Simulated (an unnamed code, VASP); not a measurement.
**MgNi3C in two plane-wave programs**

One calculation is typed for both programs; each brings its own data sets and cutoff. How far apart do they land? The cell comes out of the VASP series on this material, whose earlier steps may have relaxed, scaled or displaced it; both programs get it as it stands.

Program: the unnamed code. Level of theory: plane waves, with VASP 6.6.1 beside it; relaxation of cell and atoms at LDA and relaxation of cell and atoms at PBEsol with D3(BJ). Results are calculated unless marked as measured.

## 1. Set-up

The structure is cubic, space group Pm-3m (No. 221). The conventional cell has a = 3.731 Å, b = 3.731 Å, c = 3.731 Å, α = 90.00°, β = 90.00°, γ = 90.00°. Ni has 2 C at 1.87 Å and 8 Ni at 2.64 Å and 4 Mg at 2.64 Å nearest. Mg has 12 Ni at 2.64 Å nearest. C has 6 Ni at 1.87 Å nearest. Farther neighbours are not listed.

## 2. The unnamed code: relaxation of cell and atoms, LDA

The unnamed code runs on its default PAW (the set named soft_2) files.

The relaxed volume is the usual yardstick between codes: its relative difference is about their pressure difference at one cell divided by the bulk modulus.

File input.yaml:

```yaml
crystal:
  lattice:
    - [3.7313967603, 0.0, 0.0]
    - [0.0, 3.7314189952, 0.0]
    - [0.0, 0.0, 3.7313967603]
  atoms:
    - { symbol: Ni, position: [0.5, 0.5, 0.0], spin: 1.0 }
    - { symbol: Ni, position: [0.5, 0.0, 0.5], spin: -1.0 }
    - { symbol: Ni, position: [0.0, 0.5, 0.5], spin: 1.0 }
    - { symbol: Mg, position: [0.0, 0.0, 0.0] }
    - { symbol: C, position: [0.5, 0.5, 0.5] }
hamiltonian:
  xc: lda
  pseudopotentials: { kind: paw }
magnetization:
  spin_polarized: true
kpoints:
  mp_grid: { grid: [10, 10, 10] }
scf:
  occupations: { method: methfessel_paxton, width: 0.15 }
relax:
  f_tol: 0.01
  max_steps: 60
  cell: { stress_tol: 0.05 }
output:
  forces: true
  stress: true
  write_density: true
  write_potential: true
  elf: true
  volumetric_format: npy
```

On the command line:

```
$ dft run input.yaml --threads 4 --pin off --max-ram 9216MiB --backend cpu --events-out ev --progress --plain --runs-dir out
```

Numbers of over 12 decimals in the logs are rounded to 6 here.

The program printed:

```text
Engine: dft, aarch64-unknown-linux-gnu
Pseudopotentials: kind: paw
Pseudopotential: Ni, paw, valence charge 18, recommended cutoff 420 eV (normal), Ni.paw
Pseudopotential: Mg, paw, valence charge 10, recommended cutoff 420 eV (normal), Mg.paw
Pseudopotential: C, paw, valence charge 4, recommended cutoff 420 eV (normal), C.paw
Functional definition: SPW92
  exchange = slater_x
  correlation = pw_c
Crystal: 5 atoms, lattice volume = 51.954 Å³
Basis set: ecut = 420 eV, 1021 PW (Γ)
Bands: 43, of which v1, the nominal top of the filled ones, is band 34 counted from 1 (33 counted from 0)
Symmetry: 16 space group operations
Space group: P4/mmm (ITA 123), of the structure as read, at distance tolerance 3.7e-5 Å
Magnetic group: BNS 123.339 (UNI 999), of the structure as read, at distance tolerance 3.7e-5 Å
k-points: 126 of 1000
Non-local potential: Ni, projectors of the file, l = 0: 3, l = 1: 2, l = 2: 3, l = 3: 1
Non-local potential: Mg, projectors of the file, l = 0: 3, l = 1: 2, l = 2: 1
Non-local potential: C, projectors of the file, l = 0: 2, l = 1: 2, l = 2: 1
PAW form: soft (Blöchl's): semilocal exchange-correlation on the pseudo side does not see the compensation charge
PAW frozen core: Ni, regenerated for the run's functional, and the local potential with it (the file was generated under x = pbe(κ = 0.804, μ = 0.219515), c = pbe(β = 0.066725))
PAW frozen core: Mg, regenerated for the run's functional, and the local potential with it (the file was generated under x = pbe(κ = 0.804, μ = 0.219515), c = pbe(β = 0.066725))
PAW frozen core: C, regenerated for the run's functional, and the local potential with it (the file was generated under x = pbe(κ = 0.804, μ = 0.219515), c = pbe(β = 0.066725))
PAW one-centre angular grid: Ni, 590 points (default); XC on 64 Gauss nodes
PAW one-centre angular grid: Mg, 110 points (default); XC on 64 Gauss nodes
PAW one-centre angular grid: C, 110 points (default); XC on 64 Gauss nodes
Initial density: superposition of atomic densities (chi_scale 0.1, normalization cell, long waves kept (reshape's long-wave potential 0.01 eV rms))
Starting moments: Σ|m| = 3 μB on 3 of 5 sites
Initial wavefunctions: pseudopotential atomic-orbital guess
Functional: x = slater, c = lda
SCF iter   1: F=—  HF=-19462.628763 eV  |F-HF|=—  |Δ(HF+E_count)|=         —  Δρ=7.97e-2 (↑7.97e-2 ↓7.52e-2)  dr2=7.00e0  dr2_m=2.84e-1  M=0.744 μB ∫|m|=2.319 μB  β_m=0.30  ethr=3.10e-3  ⟨swp⟩=5.9  Hψ=35959  notcnv=0  defer=69
Mixer restart at iter 1: flushing history
preconditioner: auto → Kerker (q_TF=auto, 2.853 Å⁻¹)  [metal: Δε(μ)=0.005 eV  Ē_g=8.663 eV  σ=0.150 eV  W_gap=0.02  n_scr=18 (ndim 8)  ℏωp=30.9 eV  f_vac=0.000  D(μ)=4.73/eV (n_scr^D=56)]
spin=Collinear: Kerker preconditioning applied to the charge; magnetization (m = ρ↑ − ρ↓) channel mixes plain (no charge-response kernel on spin).
SCF iter   2: F=—  HF=-19460.486969 eV  |F-HF|=—  |Δ(HF+E_count)|=    2.14e0  Δρ=4.19e-2 (↑3.54e-2 ↓4.19e-2)  dr2=5.64e-1  dr2_m=3.74e-1  M=0.619 μB ∫|m|=1.976 μB  β_m=0.31  ethr=3.10e-3  ⟨swp⟩=2.8  Hψ=19204  notcnv=0  defer=482
SCF iter   3: F=—  HF=-19462.225611 eV  |F-HF|=—  |Δ(HF+E_count)|=    1.74e0  Δρ=3.85e-2 (↑3.16e-2 ↓3.85e-2)  dr2=3.86e-1  dr2_m=3.99e-1  M=0.545 μB ∫|m|=1.743 μB  β_m=0.22  ethr=8.30e-4  ⟨swp⟩=2.0  Hψ=16812  notcnv=0  defer=488
SCF iter   4: F=—  HF=-19463.471890 eV  |F-HF|=—  |Δ(HF+E_count)|=    1.25e0  Δρ=3.54e-2 (↑2.86e-2 ↓3.54e-2)  dr2=3.31e-1  dr2_m=3.60e-1  M=0.478 μB ∫|m|=1.527 μB  β_m=0.10  ethr=5.67e-4  ⟨swp⟩=2.2  Hψ=14143  notcnv=0  defer=487
SCF iter   5: F=—  HF=-19464.219422 eV  |F-HF|=—  |Δ(HF+E_count)|=   7.48e-1  Δρ=2.66e-2 (↑2.66e-2 ↓2.49e-2)  dr2=1.62e-1  dr2_m=2.45e-1  M=0.433 μB ∫|m|=1.369 μB  β_m=0.50  ethr=4.87e-4  ⟨swp⟩=2.0  Hψ=15906  notcnv=0  defer=490
SCF iter   6: F=—  HF=-19465.723694 eV  |F-HF|=—  |Δ(HF+E_count)|=         —  Δρ=1.73e-2 (↑1.59e-2 ↓1.73e-2)  dr2=7.42e-2  dr2_m=1.08e-1  M=0.061 μB ∫|m|=0.120 μB  β_m=0.62  ethr=2.39e-4  ⟨swp⟩=2.1  Hψ=21114  notcnv=0  defer=504
Mixer restart at iter 6: flushing history
SCF iter   7: F=—  HF=-19465.718775 eV  |F-HF|=—  |Δ(HF+E_count)|=   4.92e-3  Δρ=1.21e-2 (↑1.21e-2 ↓9.97e-3)  dr2=6.71e-2  dr2_m=2.94e-2  M=0.042 μB ∫|m|=0.070 μB  β_m=0.69  ethr=1.09e-4  ⟨swp⟩=2.0  Hψ=20228  notcnv=0  defer=504
SCF iter   8: F=—  HF=-19465.744168 eV  |F-HF|=—  |Δ(HF+E_count)|=   2.54e-2  Δρ=1.10e-2 (↑8.51e-3 ↓1.10e-2)  dr2=9.68e-2  dr2_m=7.77e-3  M=0.024 μB ∫|m|=0.037 μB  β_m=0.59  ethr=9.86e-5  ⟨swp⟩=2.0  Hψ=21842  notcnv=0  defer=505
SCF iter   9: F=—  HF=-19465.719191 eV  |F-HF|=—  |Δ(HF+E_count)|=   2.50e-2  Δρ=2.83e-3 (↑2.83e-3 ↓2.59e-3)  dr2=9.85e-3  dr2_m=1.88e-4  M=0.013 μB ∫|m|=0.015 μB  β_m=0.58  ethr=9.86e-5  ⟨swp⟩=2.0  Hψ=21353  notcnv=0  defer=506
SCF iter  10: F=—  HF=-19465.718418 eV  |F-HF|=—  |Δ(HF+E_count)|=   7.73e-4  Δρ=2.18e-3 (↑1.38e-3 ↓2.18e-3)  dr2=4.90e-3  dr2_m=8.78e-5  M=0.009 μB ∫|m|=0.010 μB  β_m=0.54  ethr=1.45e-5  ⟨swp⟩=2.0  Hψ=14226  notcnv=0  defer=506
SCF iter  11: F=—  HF=-19465.717339 eV  |F-HF|=—  |Δ(HF+E_count)|=   1.08e-3  Δρ=5.41e-4 (↑5.41e-4 ↓2.50e-4)  dr2=1.71e-4  dr2_m=2.06e-5  M=0.005 μB ∫|m|=0.005 μB  β_m=0.77  ethr=7.21e-6  ⟨swp⟩=2.0  Hψ=13661  notcnv=0  defer=506
[...]
SCF iter  25: F=—  HF=-19465.688732 eV  |F-HF|=—  |Δ(HF+E_count)|=  2.33e-10  S|Δr|=    0.00e0  Δρ=8.74e-7 (↑8.17e-7 ↓8.74e-7)  dr2=5.87e-10  dr2_m=1.51e-10  M=0.000 μB ∫|m|=0.000 μB  β_m=0.98  ethr=1.00e-12  ⟨swp⟩=5.5  Hψ=48960  notcnv=0
SCF iter  26: F=-19465.688732 eV  HF=-19465.688732 eV  |F-HF|=1.06e-9  |Δ(HF+E_count)|=  5.24e-10  S|Δr|=    0.00e0  Δρ=1.09e-6 (↑1.09e-6 ↓7.60e-7)  dr2=1.08e-9  dr2_m=4.45e-11  M=0.000 μB ∫|m|=0.000 μB  ethr=1.00e-12  ⟨swp⟩=6.0  Hψ=52442  notcnv=0
WARN: the starting moments were not kept: the SCF closed with an absolute magnetisation of 1.1e-4 μB, where they sum to 3 μB in size (3 sites). That is at most 0.1 of that sum. Measured as dr2_m measures the in/out step, that magnetisation stands 1.0e-8 eV from none, at or under the dr2_threshold of 1.0e-7 eV: it is no larger than a step whose dr2_m would equal this threshold. The system may hold no moment; this SCF  [...]
SCF 1 converged in 26 iterations: F = -19465.688732 eV  dr2 = 1.08e-9
  greatest PAW one-centre occupation: 1.002 electrons in one spin orbital (limit 2), on the Ni atom at site 2 (counted from 0), in its partial waves of l = 1
relax step   1: F+E_penalty+E_count = -19465.68873176 eV  Δ(F+E_penalty+E_count) = +0.000e0 eV  max|allowed force component| = 4.853e-28 eV/Å  Δτ_max = 0.0000 Å  P = +0.178 GPa  Ω = 51.954 Å³  (26 SCF iters, dr2 threshold 1.00e-7 eV, accepted)
[...]
relax step   2: F+E_penalty+E_count = -19465.68871792 eV  Δ(F+E_penalty+E_count) = +1.384e-5 eV  max|allowed force component| = 2.473e-29 eV/Å  Δτ_max = 0.0000 Å  P = +0.091 GPa  Ω = 51.975 Å³  energy of the carried Pulay correction = -3.171e-5 eV  (7 SCF iters, dr2 threshold 7.92e-8 eV, accepted)
[...]
relax step   3: F+E_penalty+E_count = -19465.68869080 eV  Δ(F+E_penalty+E_count) = +2.713e-5 eV  max|allowed force component| = 2.678e-29 eV/Å  Δτ_max = 0.0000 Å  P = -0.000 GPa  Ω = 51.998 Å³  energy of the carried Pulay correction = -6.523e-5 eV  (8 SCF iters, dr2 threshold 2.10e-8 eV, accepted)
[...]
relax step   4: F+E_penalty+E_count = -19465.68881351 eV  Δ(F+E_penalty+E_count) = -1.227e-4 eV  max|allowed force component| = 1.459e-29 eV/Å  Δτ_max = 0.0000 Å  P = +0.001 GPa  Ω = 51.998 Å³  stress off target by 6.54e-4 GPa  SCF on the basis re-selected at this cell (its energy is not comparable with the rows above)  (6 SCF iters)
basis re-selected at this cell: Δ(F+E_penalty+E_count) = -1.227e-4 eV, ΔP = +0.001 GPa vs the last step (what re-selecting the basis moved, of the pressure what is left beyond the Pulay correction that the steps carried, after the strain that the cell walked since its last selection, with what the two solves' SCF thresholds leave and, on support functions, any second-order correction that the steps lacked; it is no m [...]
SCF converged after 6 iterations
Stability not checked: this state was not tested for a lower state beside it, because cold or Methfessel-Paxton smearing, or corrected tetrahedra, fill the levels in a way that the test cannot read (fill_not_monotonic; see scf.lower_state_search)
Magnetization: -0.0001 μB (34.0000 up, 34.0000 down)
Absolute magnetization: 0.0001 μB (∫|ρ↑−ρ↓|, with the PAW one-centre terms)
Spin contamination: 0.0000 ħ² per cell (⟨S²⟩ above its minimum at these occupations)
Per-site moments (μB) at R_I (Å): [(-1.5430252008611966e-5, 0.769818), (-1.1652044150605783e-5, 0.769819), (-1.5430252008519324e-5, 0.769818), (-6.119982944102911e-8, 1.088688), (-2.959695551881458e-6, 0.769818)]
Free energy (F): -19465.688814 eV
Harris-Foulkes:  -19465.688814 eV  (|F-HF|=2.18e-11)
Internal energy: -19465.678112 eV  (E = F + TS)
E sigma→0 (E₀):  -19465.686138 eV
Entropy (-TS):   -0.010702 eV (-2.140 meV/atom)
Fermi energy:    15.286307 eV
--- Per-component energies (eV) ---
  E_band       = -1236.986191
  E_kinetic    = 1024.976626
  E_local      = -12922.740072  (includes V_loc(G=0)·N_el)
  E_nonlocal   = 2043.495226
  E_hartree    = 5332.551402
  E_xc         = -334.288244
  E_vxc        = -430.556343  (∫ρ·V_xc dr)
  E_paw        = -5054.794567  (= ΣΔE_a)
  E_vpaw       = -1617.266189  (= ΣTr[D̂ρ^β])
  E_aug_tail   = 0.001201  (compensation charges beyond the density's cutoff)
  E_ewald      = -9556.395357
  E_core_change = 1.515673  (= ΣΔE_core)
  E_smearing   = -0.010702  (= −TS)
  E_closure    = 0.000000  (closes the sum)
  Σ components = -19465.688814   (vs F -19465.688814, Δ=0.00e0)
--- Forces (eV/Å), atoms counted from 1 ---
  atom   1  Ni     0.00000000     0.00000000     0.00000000
  atom   2  Ni     0.00000000     0.00000000     0.00000000
  atom   3  Ni     0.00000000     0.00000000    -0.00000000
  atom   4  Mg    -0.00000000    -0.00000000    -0.00000000
  atom   5  C      0.00000000     0.00000000     0.00000000
  max |Σ_I F_I| component: 4.03e-29 eV/Å
--- Stress (GPa, compression-positive) ---
        0.000654      -0.000000       0.000000
       -0.000000       0.000429       0.000000
        0.000000       0.000000       0.000654
  P = ⅓ Tr σ = 0.0006 GPa (0.006 kbar)
--- Band table (eV; the first three rows and the last of 252) ---
  k-point 0 ↑: bands = [... 30 lower, 13.8009, 14.5119, 14.5119, 14.5119, 14.7947, 18.9700, 20.5870, 20.5870, ... 5 higher]
  k-point 1 ↑: bands = [... 30 lower, 13.8085, 14.5120, 14.5847, 14.5847, 14.7571, 19.0348, 19.9540, 20.6238, ... 5 higher]
  k-point 2 ↑: bands = [... 30 lower, 13.8168, 14.5122, 14.6465, 14.7966, 14.7966, 19.1730, 19.5436, 20.7392, ... 5 higher]
  k-point 125 ↓: bands = [... 30 lower, 14.1626, 14.1626, 14.5687, 14.5687, 14.5687, 16.5935, 16.5935, 16.5935, ... 5 higher]
--- Relaxed structure (3 steps of the walk, 3 accepted, 1 SCFs on fresh bases) ---
  F+E_penalty+E_count = -19465.68881351 eV   max|allowed force component| = 1.459e-29 eV/Å   (the final SCF, on the basis selected at the relaxed cell)
  cell:  # Å, volume = 51.9976 Å³
    - [3.732453, 0, 0]
    - [0, 3.732456, 0]
    - [0, 0, 3.732453]
  atoms:
    - { symbol: Ni, position: [0.5, 0.5, 0] }
    - { symbol: Ni, position: [0.5, 0, 0.5] }
    - { symbol: Ni, position: [0, 0.5, 0.5] }
    - { symbol: Mg, position: [0, 0, 0] }
    - { symbol: C, position: [0.5, 0.5, 0.5] }
```

It took 64 s on 4 threads of Arm Neoverse V1, shared host; peak memory 0.71 GiB.

(Part 1 of 3 ends here.)

[Lines on the potential files, build, host, timing and source positions are cut from VASP's logs without a mark.]

[Logs are printed without paths, hosts, clocks, repeated set-up lines and the standing remarks that a program may print on its own settings, such as how far it seeks lower states.]

[Hosts, paths, dates, database ids (printed as entryN), source tags and the programs' standing remarks are cut or masked in the printed files.]
